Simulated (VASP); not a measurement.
# Hg3Te2Br2 (I2_13) in VASP: electric field gradients with PBE

Aim: the electric field gradients of Hg3Te2Br2 with PBE.

Everything below comes from runs of VASP 6.6.1. Logs are shortened: lines on timing, memory, paths and dates and some standing lists are left out, and cuts for length are marked.

### Step 1. The crystal as given

Symmetry: I2_13, No. 199, cubic system. The conventional cell has a = 9.754 Å, b = 9.754 Å, c = 9.754 Å, α = 90.00°, β = 90.00°, γ = 90.00°. Around Hg (site symmetry 2) lie 2 Te at 2.71 Å and 2 Br at 3.11 Å. Te (site symmetry 3) is surrounded by 3 Hg at 2.71 Å. Around Br (site symmetry 3) lie 3 Hg at 3.11 Å.

The cell is a database's computed one.

### Step 2. Electric field gradients, PBE

INCAR reads:

```
SYSTEM = Hg3Te2Br2
ALGO = Fast
EDIFF = 1E-8
ENCUT = 520
GGA = PE
ISIF = 2
ISMEAR = 0
LASPH = .True.
LCHARG = .False.
LEFG = .True.
LREAL = .False.
LWAVE = .False.
NBANDS = 75
NELM = 100
PREC = Accurate
SIGMA = 0.025
```

KPOINTS reads:

```
k-points
0
Gamma
  4 4 4
  0 0 0
```

POSCAR reads:

```
Hg3Te2Br2
1.0
   -4.8772212533      4.8772212533      4.8772212533
    4.8772212533     -4.8772212533      4.8772212533
    4.8772212533      4.8772212533     -4.8772212533
Hg Te Br
6 4 4
Direct
    0.9429116500      0.1929116500      0.7500000000
    0.2500000000      0.5570883500      0.3070883500
    0.3070883500      0.2500000000      0.5570883500
    0.7500000000      0.9429116500      0.1929116500
    0.1929116500      0.7500000000      0.9429116500
    0.5570883500      0.3070883500      0.2500000000
    0.5000000000      0.0000000000      0.9506865400
    0.0000000000      0.9506865400      0.5000000000
    0.5493134600      0.5493134600      0.5493134600
    0.9506865400      0.5000000000      0.0000000000
    0.5000000000      0.0000000000      0.4756158100
    0.0000000000      0.4756158100      0.5000000000
    0.4756158100      0.5000000000      0.0000000000
    0.0243841900      0.0243841900      0.0243841900
```

Potentials or basis: VASP PAW PBE potentials, release 64 (Hg, Te, Br).

Launch:

```sh
cat potpaw_PBE.64/Hg/POTCAR potpaw_PBE.64/Te/POTCAR potpaw_PBE.64/Br/POTCAR > POTCAR
mpirun -np 1 vasp_std > vasp.out
```

OUTCAR:

```text
SYSTEM = Hg3Te2Br2
   EDIFF = 1E-8
   ENCUT = 520
   GGA = PE
   ISIF = 2
   ISMEAR = 0
   LASPH = .True.
   LREAL = .False.
   NELM = 100
   PREC = Accurate

 ion  position               nearest neighbor table
   1  0.943  0.193  0.750-  10 2.71   8 2.71  11 3.11  14 3.11
   2  0.250  0.557  0.307-   9 2.71  10 2.71  11 3.11  12 3.11
   3  0.307  0.250  0.557-   8 2.71   9 2.71  11 3.11  13 3.11
   4  0.750  0.943  0.193-   8 2.71   7 2.71  13 3.11  14 3.11
   5  0.193  0.750  0.943-   7 2.71  10 2.71  12 3.11  14 3.11
   6  0.557  0.307  0.250-   7 2.71   9 2.71  12 3.11  13 3.11
   7  0.500  0.000  0.951-   6 2.71   5 2.71   4 2.71
   8  0.000  0.951  0.500-   3 2.71   4 2.71   1 2.71
   9  0.549  0.549  0.549-   2 2.71   6 2.71   3 2.71
  10  0.951  0.500  0.000-   1 2.71   2 2.71   5 2.71
  11  0.500  0.000  0.476-   1 3.11   2 3.11   3 3.11
  12  0.000  0.476  0.500-   2 3.11   5 3.11   6 3.11
  13  0.476  0.500  0.000-   3 3.11   4 3.11   6 3.11
  14  0.024  0.024  0.024-   1 3.11   4 3.11   5 3.11

  LATTYP: Found a body centered cubic cell.
 ALAT       =     9.7544425066

  Lattice vectors:

 A1 = (  -4.8772212533,   4.8772212533,   4.8772212533)
 A2 = (   4.8772212533,  -4.8772212533,   4.8772212533)
 A3 = (   4.8772212533,   4.8772212533,  -4.8772212533)

Analysis of symmetry for initial positions (statically):
=====================================================================
 Subroutine PRICEL returns:
 Original cell was already a primitive cell.

 Routine SETGRP: Setting up the symmetry group for a
 body centered cubic supercell.

 Subroutine GETGRP returns: Found 12 space group operations
 (whereof  3 operations were pure point group operations)
 out of a pool of 48 trial point group operations.

The static configuration has the point symmetry C_3 .
 The point group associated with its full space group is T   .

Analysis of symmetry for dynamics (positions and initial velocities):
=====================================================================
 Subroutine PRICEL returns:
 Original cell was already a primitive cell.

 Routine SETGRP: Setting up the symmetry group for a
 body centered cubic supercell.

 Subroutine GETGRP returns: Found 12 space group operations
 (whereof  3 operations were pure point group operations)
 out of a pool of 48 trial point group operations.

The dynamic configuration has the point symmetry C_3 .
[... 803 lines left out ...]
      0.00000      7.31583      1.88175         0.000000     -0.000000     -0.068049
      2.99548     -0.00000      2.43861         0.068049     -0.000000     -0.000000
      2.43861      2.99548      0.00000         0.000000      0.068049     -0.000000
      1.88175      0.00000      7.31583        -0.068049     -0.000000     -0.000000
      7.31583      1.88175      0.00000         0.000000     -0.068049     -0.000000
     -0.00000      2.43861      2.99548         0.000000     -0.000000      0.068049
      2.19810      7.07532     -2.19810        -0.125042     -0.125042      0.125042
      7.07532     -2.19810      2.19810        -0.125042      0.125042     -0.125042
      2.67912      2.67912      2.67912         0.125042      0.125042      0.125042
     -2.19810      2.19810      7.07532         0.125042     -0.125042     -0.125042
     -0.11893      4.75829      0.11893         0.025653      0.025653     -0.025653
      4.75829      0.11893     -0.11893         0.025653     -0.025653      0.025653
      0.11893     -0.11893      4.75829        -0.025653      0.025653      0.025653
      0.11893      0.11893      0.11893        -0.025653     -0.025653     -0.025653
 -----------------------------------------------------------------------------------
    total drift:                                0.000000      0.000000     -0.000000

  FREE ENERGIE OF THE ION-ELECTRON SYSTEM (eV)
  ---------------------------------------------------
  free  energy   TOTEN  =       -24.8658004025 eV

  energy  without entropy=      -24.8658004025  energy(sigma->0) =      -24.86580040

 Electric field gradients (V/A^2)
---------------------------------------------------------------------
 ion       V_xx      V_yy      V_zz      V_xy      V_xz      V_yz
---------------------------------------------------------------------
   1    -566.301   244.524   321.777    67.482    -0.000    -0.000
   2     321.777  -566.301   244.524    -0.000    -0.000   -67.483
   3     244.524   321.777  -566.301    -0.000   -67.483    -0.000
   4     321.777  -566.301   244.524    -0.000    -0.000    67.482
   5     244.524   321.777  -566.301    -0.000    67.482    -0.000
   6    -566.301   244.524   321.777   -67.483    -0.000    -0.000
   7       0.000    -0.000     0.000   -61.838    61.838    61.838
   8      -0.000     0.000     0.000    61.838   -61.838    61.838
   9       0.000    -0.000    -0.000   -61.838   -61.838   -61.838
  10       0.000     0.000    -0.000    61.838    61.838   -61.838
  11       0.000     0.000    -0.000   -50.189    50.187    50.187
  12       0.000    -0.000     0.000    50.187   -50.189    50.187
  13      -0.000     0.000     0.000    50.187    50.187   -50.189
  14       0.000     0.000    -0.000   -50.188   -50.188   -50.188
---------------------------------------------------------------------

 Electric field gradients after diagonalization (V/A^2)
 (convention: |V_zz| > |V_xx| > |V_yy|)
----------------------------------------------------------------------
 ion       V_xx      V_yy      V_zz     asymmetry (V_yy - V_xx)/ V_zz
----------------------------------------------------------------------
   1     321.777   250.102  -571.879       0.125
   2     321.777   250.102  -571.879       0.125
   3     321.777   250.102  -571.879       0.125
   4     321.777   250.102  -571.879       0.125
   5     321.777   250.102  -571.879       0.125
   6     321.777   250.102  -571.879       0.125
   7      61.838    61.838  -123.676       0.000
   8      61.838    61.838  -123.676       0.000
   9      61.838    61.838  -123.676       0.000
  10      61.838    61.838  -123.676       0.000
  11      50.189    50.186  -100.375       0.000
  12      50.189    50.186  -100.375       0.000
  13      50.189    50.186  -100.375       0.000
  14      50.188    50.188  -100.377       0.000
----------------------------------------------------------------------

           NMR quadrupolar parameters

 Cq : quadrupolar parameter    Cq=e*Q*V_zz/h
 eta: asymmetry parameters     (V_yy - V_xx)/ V_zz
 Q  : nuclear electric quadrupole moment in mb (millibarn)
----------------------------------------------------------------------
 ion       Cq(MHz)       eta       Q (mb)
----------------------------------------------------------------------
   1      -1.383       0.125       1.000
   2      -1.383       0.125       1.000
   3      -1.383       0.125       1.000
   4      -1.383       0.125       1.000
   5      -1.383       0.125       1.000
   6      -1.383       0.125       1.000
   7      -0.299       0.000       1.000
   8      -0.299       0.000       1.000
   9      -0.299       0.000       1.000
  10      -0.299       0.000       1.000
  11      -0.243       0.000       1.000
  12      -0.243       0.000       1.000
  13      -0.243       0.000       1.000
  14      -0.243       0.000       1.000
----------------------------------------------------------------------
```

It took 8.4 min on 1 thread of Intel Xeon Platinum 8259CL at 2.50GHz (Skylake/Cascade Lake), shared host; peak memory 0.71 GiB.

Results:

```
Free energy            : -24.8658 eV
Pressure               : 1.2 GPa
Largest force          : 0.217 eV/Å
Band gap on the k mesh : 1.84 eV, indirect (least direct gap 1.91 eV)
```

Forces on the atoms (eV/Å):
```
Hg   0.000  0.000 -0.068
Hg   0.068  0.000  0.000
Hg   0.000  0.068  0.000
Hg  -0.068  0.000  0.000
Hg   0.000 -0.068  0.000
Hg   0.000  0.000  0.068
Te  -0.125 -0.125  0.125
Te  -0.125  0.125 -0.125
Te   0.125  0.125  0.125
Te   0.125 -0.125 -0.125
Br   0.026  0.026 -0.026
Br   0.026 -0.026  0.026
Br  -0.026  0.026  0.026
Br  -0.026 -0.026 -0.026
```

Electric field gradients, principal values (V/Å²):
| atom | Vxx | Vyy | Vzz |
| --- | --- | --- | --- |
| 1 Hg | 250.102 | 321.777 | -571.879 |
| 2 Hg | 250.102 | 321.777 | -571.879 |
| 3 Hg | 250.102 | 321.777 | -571.879 |
| 4 Hg | 250.102 | 321.777 | -571.879 |
| 5 Hg | 250.102 | 321.777 | -571.879 |
| 6 Hg | 250.102 | 321.777 | -571.879 |
| 7 Te | 61.838 | 61.838 | -123.676 |
| 8 Te | 61.838 | 61.838 | -123.676 |
| 9 Te | 61.838 | 61.838 | -123.676 |
| 10 Te | 61.838 | 61.838 | -123.676 |
| 11 Br | 50.186 | 50.189 | -100.375 |
| 12 Br | 50.186 | 50.189 | -100.375 |
| 13 Br | 50.186 | 50.189 | -100.375 |
| 14 Br | 50.188 | 50.188 | -100.377 |

Caveat: spin-orbit coupling is left out, which moves the levels of the heavy elements. A k mesh can miss the band edges.
